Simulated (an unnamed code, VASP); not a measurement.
# TaS2: VASP beside the unnamed code, part 2 of 2

Wanted: the spread between two codes on one cell, functional and k mesh. The cell is taken from a series of runs on this material, whose earlier steps may have relaxed, scaled, displaced or heated it; both programs get it as it stands.

VASP 6.6.1 and the unnamed code.

So far: The starting structure; VASP: relaxation of cell and atoms, LDA; the unnamed code: relaxation of cell and atoms, LDA.

### 4. Side by side

Known differences besides the potentials themselves: the data sets hold 25 valence electrons in the unnamed code (on its PAW soft_1 files) and 23 in VASP; the cutoff is 260 eV in the unnamed code and 500 eV in VASP; VASP's log shows a relativistic correction to its local exchange, the unnamed code's none; the unnamed code adds a Pulay correction to the stress that steers its cell, VASP none; the unnamed code's log warns that its cutoff lies below the recommended one. Total energies have different zeros and are not compared.

Both answers:

```csv
quantity,unnamed code,VASP,difference
volume (Å³),54.88,54.75,+0.25 %
"edge a after relaxation, in the typed setting (Å)",6.210,6.199,+0.18 %
```

### 5. The unnamed code: zone-centre phonons, LDA

Second derivatives magnify differences that forces hide, and they need a tight electronic threshold.

The cell is taken from a series of runs on this material, whose earlier steps may have relaxed, scaled, displaced or heated it; both programs get it as it stands.

Contents of input.yaml:

```yaml
crystal:
  lattice:
    - [1.6364782505, 0.9448211584, 5.9158149714]
    - [-1.6364782505, 0.9448211584, 5.9158149714]
    - [0.0, -1.8896423169, 5.9158149714]
  atoms:
    - { symbol: Ta, position: [0.8333602077, 0.8333602077, 0.8333602077] }
    - { symbol: S, position: [0.4123863521, 0.4123863521, 0.4123863521] }
    - { symbol: S, position: [0.5872534402, 0.5872534402, 0.5872534402] }
kpoints:
  mp_grid: { grid: [9, 9, 9] }
hamiltonian:
  xc: lda
  pseudopotentials: { kind: paw, paw: { folder: soft_1 }, xc_functional: pbe }
scf:
  occupations: { method: gaussian, width: 0.1 }
output:
  eigenvalues: true
basis:
  ecutwfc: 260.0
phonons:
  method: dfpt
```

On the command line:

```bash
$ dft run input.yaml --threads 4 --pin off --max-ram 15360MiB --backend cpu --events-out ev --progress --plain --runs-dir out
```

Numbers of over 12 decimals in the logs are rounded to 6 here.

What it wrote:

```text
[...]
Crystal: 3 atoms, lattice volume = 54.881 Å³
Basis set: ecut = 260 eV, 525 PW (Γ), exchange–correlation on 72×72×72 points (8 copies of the dense FFT grid, shifted against one another)
Bands: 17, of which v1, the nominal top of the filled ones, is band 13 counted from 1 (12 counted from 0)
Symmetry: 6 space group operations
[...]
ASR residual: 1.165e-5 → 0.000e0 eV/Å²; symmetrization residual: 6.530e-6 eV/Å²
  ASR residual per site (eV/Å²): 6.61e-6 6.41e-6 1.17e-5
  Γ frequencies (cm⁻¹): 0.00 0.00 0.00 234.80 234.80 296.09 296.09 352.41 402.22
  non-analytic LO–TO correction: not included (Born effective charges unavailable; polar crystals: no LO–TO splitting at Γ)
[key lines of the parts left out:]
SCF converged after 12 iterations
Free energy (F): -11425.406427 eV
Fermi energy:    10.103002 eV
```

Elapsed: 31 s, on 4 threads of Arm Neoverse V1, shared host; peak memory 0.58 GiB.

### 6. VASP: zone-centre phonons, LDA

The same cell, functional (in two slightly different forms), mesh and smearing now go to VASP, with its own data sets.

Contents of INCAR:

```
SYSTEM = TaS2
PREC = Accurate
ENCUT = 500
EDIFF = 1E-08
NELM = 120
ISMEAR = 0
SIGMA = 0.1
LREAL = .FALSE.
ALGO = Normal
GGA = PW92
NBANDS = 17
LASPH = .TRUE.
LORBIT = 11
LWAVE = .FALSE.
LCHARG = .FALSE.
ISIF = 2
IBRION = 8
GGA_COMPAT = .FALSE.
KPAR = 2
```

Contents of POSCAR:

```
TaS2
1.0
    1.6364782505      0.9448211584      5.9158149714
   -1.6364782505      0.9448211584      5.9158149714
    0.0000000000     -1.8896423169      5.9158149714
Ta S
1 2
Direct
    0.8333602077      0.8333602077      0.8333602077
    0.4123863521      0.4123863521      0.4123863521
    0.5872534402      0.5872534402      0.5872534402
```

Contents of KPOINTS:

```
Automatic mesh
0
Gamma
9 9 9
0 0 0
```

Potentials, in the order of the species: Ta_pv and S (LDA family, release 64).

On the command line:

```bash
$ mpirun -np 2 vasp_std
```

What it wrote:

```text
[banner, memory and clock lines left out]
running    2 mpi-ranks, on    1 nodes
[...]
[... a notice as in an earlier step ...]

 LDA part: xc-table for (Slater(with rela. corr.)+PW92), standard interpolation
 POSCAR, INCAR and KPOINTS ok, starting setup
[...]
entering main loop
       N       E                     dE             d eps       ncg     rms          rms(c)
DAV:   1     0.145669826240E+03    0.14567E+03   -0.11793E+04  2890   0.121E+03
DAV:   2    -0.209435971146E+02   -0.16661E+03   -0.16407E+03  3737   0.297E+02
DAV:   3    -0.269436402588E+02   -0.60000E+01   -0.59565E+01  3897   0.551E+01
DAV:   4    -0.270052547923E+02   -0.61615E-01   -0.61574E-01  3673   0.603E+00
[...]
DAV:  13    -0.255671536599E+02    0.60369E-05   -0.26457E-05  3232   0.334E-02    0.171E-03
DAV:  14    -0.255671537106E+02   -0.50626E-07   -0.13608E-06  3530   0.791E-03    0.243E-03
DAV:  15    -0.255671537115E+02   -0.97430E-09   -0.42160E-08  3446   0.143E-03
   1 F= -.25567154E+02 E0= -.25561833E+02  d E =-.106420E-01
[...]
RMM:  10    -0.967567186438E-01   -0.12802E-06   -0.28093E-09 23053   0.399E-05    0.214E-05
RMM:  11    -0.967566981097E-01    0.20534E-07    0.59040E-09 24882   0.178E-05    0.584E-06
RMM:  12    -0.967566883143E-01    0.97955E-08    0.44983E-09 22656   0.841E-06    0.251E-06
 first order change of Fermi-energy  -0.15868E-04
 force on displaced ion       3 direction 1 :  -7.119  -0.014   0.002
 Linear response progress:
  Degree of freedom:   6/  6
       N       E                     dE             d eps       ncg     rms          rms(c)
RMM:   1    -0.130985231363E+00   -0.13099E+00    0.33626E-02  6939   0.209E+00
RMM:   2    -0.129241229702E+00    0.17440E-02   -0.31655E-03  5068   0.366E-01    0.284E-01
RMM:   3    -0.129335111187E+00   -0.93881E-04   -0.63858E-04  5079   0.135E-01    0.175E-01
RMM:   4    -0.129451277201E+00   -0.11617E-03   -0.99860E-05  5013   0.554E-02    0.872E-02
[...]
RMM:  11    -0.129590597772E+00   -0.99732E-07   -0.31309E-08  5562   0.601E-05    0.115E-05
RMM:  12    -0.129590582261E+00    0.15510E-07   -0.39099E-11  5025   0.280E-05    0.833E-06
RMM:  13    -0.129590574257E+00    0.80048E-08   -0.11771E-09  4929   0.128E-05    0.161E-06
 first order change of Fermi-energy   0.50354E+00
 force on displaced ion       3 direction 3 :   0.000   0.000 -15.091
 Linear response finished
```

Parts of OUTCAR (step 6):

```text
  Total       -0.0324267     -0.0324267     -0.0335742      0.0000000      0.0000000      0.0000000
  in kB       -0.9466458     -0.9466458     -0.9801469      0.0000000      0.0000000      0.0000000
  external PRESSURE =      -0.9578129 kB  Pullay stress =       0.0000000 kB

 POSITION                                       TOTAL-FORCE (eV/Angst)
 -----------------------------------------------------------------------------------
      0.00000     -0.00000     14.79001         0.000000      0.000000     -0.001094
      0.00000     -0.00000      7.31880         0.000000      0.000000     -0.000966
      0.00000     -0.00000     10.42225         0.000000     -0.000000      0.002060
 -----------------------------------------------------------------------------------
    total drift:                               -0.000000      0.000000      0.000152

[... 1 part as in an earlier step ...]

[... 1 further part left out ...]
```

### 7. Side by side

What differs besides the data sets and the points named for the pairs above, as far as they apply: the data sets hold 25 valence electrons in the unnamed code (on its PAW soft_1 files) and 23 in VASP. Total energies have different zeros and are not compared.

The two programs side by side:

```csv
quantity,unnamed code,VASP,difference
optical mode 1 to 2 (cm⁻¹),234.8,235.5,-0.28 %
optical mode 3 to 4 (cm⁻¹),296.1,298.2,-0.70 %
optical mode 5 (cm⁻¹),352.4,353.1,-0.19 %
optical mode 6 (cm⁻¹),402.2,402.5,-0.08 %
```

Modes are paired by rising frequency, not by their patterns, so a pair may set unlike modes beside each other; they are those without the splitting of longitudinal modes.

### 8. What came out

| Item | Value |
| --- | --- |
| difference in volume (relaxation of cell and atoms, LDA) | 0.25 % |
| r.m.s. difference of the optical zone-centre modes, each program's sorted by frequency (zone-centre phonons, LDA) | 1.3 cm⁻¹ |
| difference in optical mode 3 to 4 (zone-centre phonons, LDA) | -0.7 % |

In words: The difference in volume is 0.25 % (relaxation of cell and atoms, LDA), within the 1.2 % picked in this series as the mark of a large difference, as far as the stopping tolerances let one tell. The data sets hold unlike numbers of valence electrons (25 in the unnamed code and 23 in VASP), so part of the differences may come from the potentials. Among the rows given in per cent, the largest difference of the zone-centre phonons, LDA pair is in optical mode 3 to 4, -0.7 %. How closely two codes agree says nothing of how well the functional describes the real material.

[Lines on the potential files, build, host, timing and source positions are cut from VASP's logs without a mark.]

[Logs are printed without paths, hosts, clocks, repeated set-up lines and the standing remarks that a program may print on its own settings, such as how far it seeks lower states.]

[Hosts, paths, dates, database ids (printed as entryN), source tags and the programs' standing remarks are cut or masked in the printed files.]

[VASP runs that did not converge can be left out without a line of their own.]
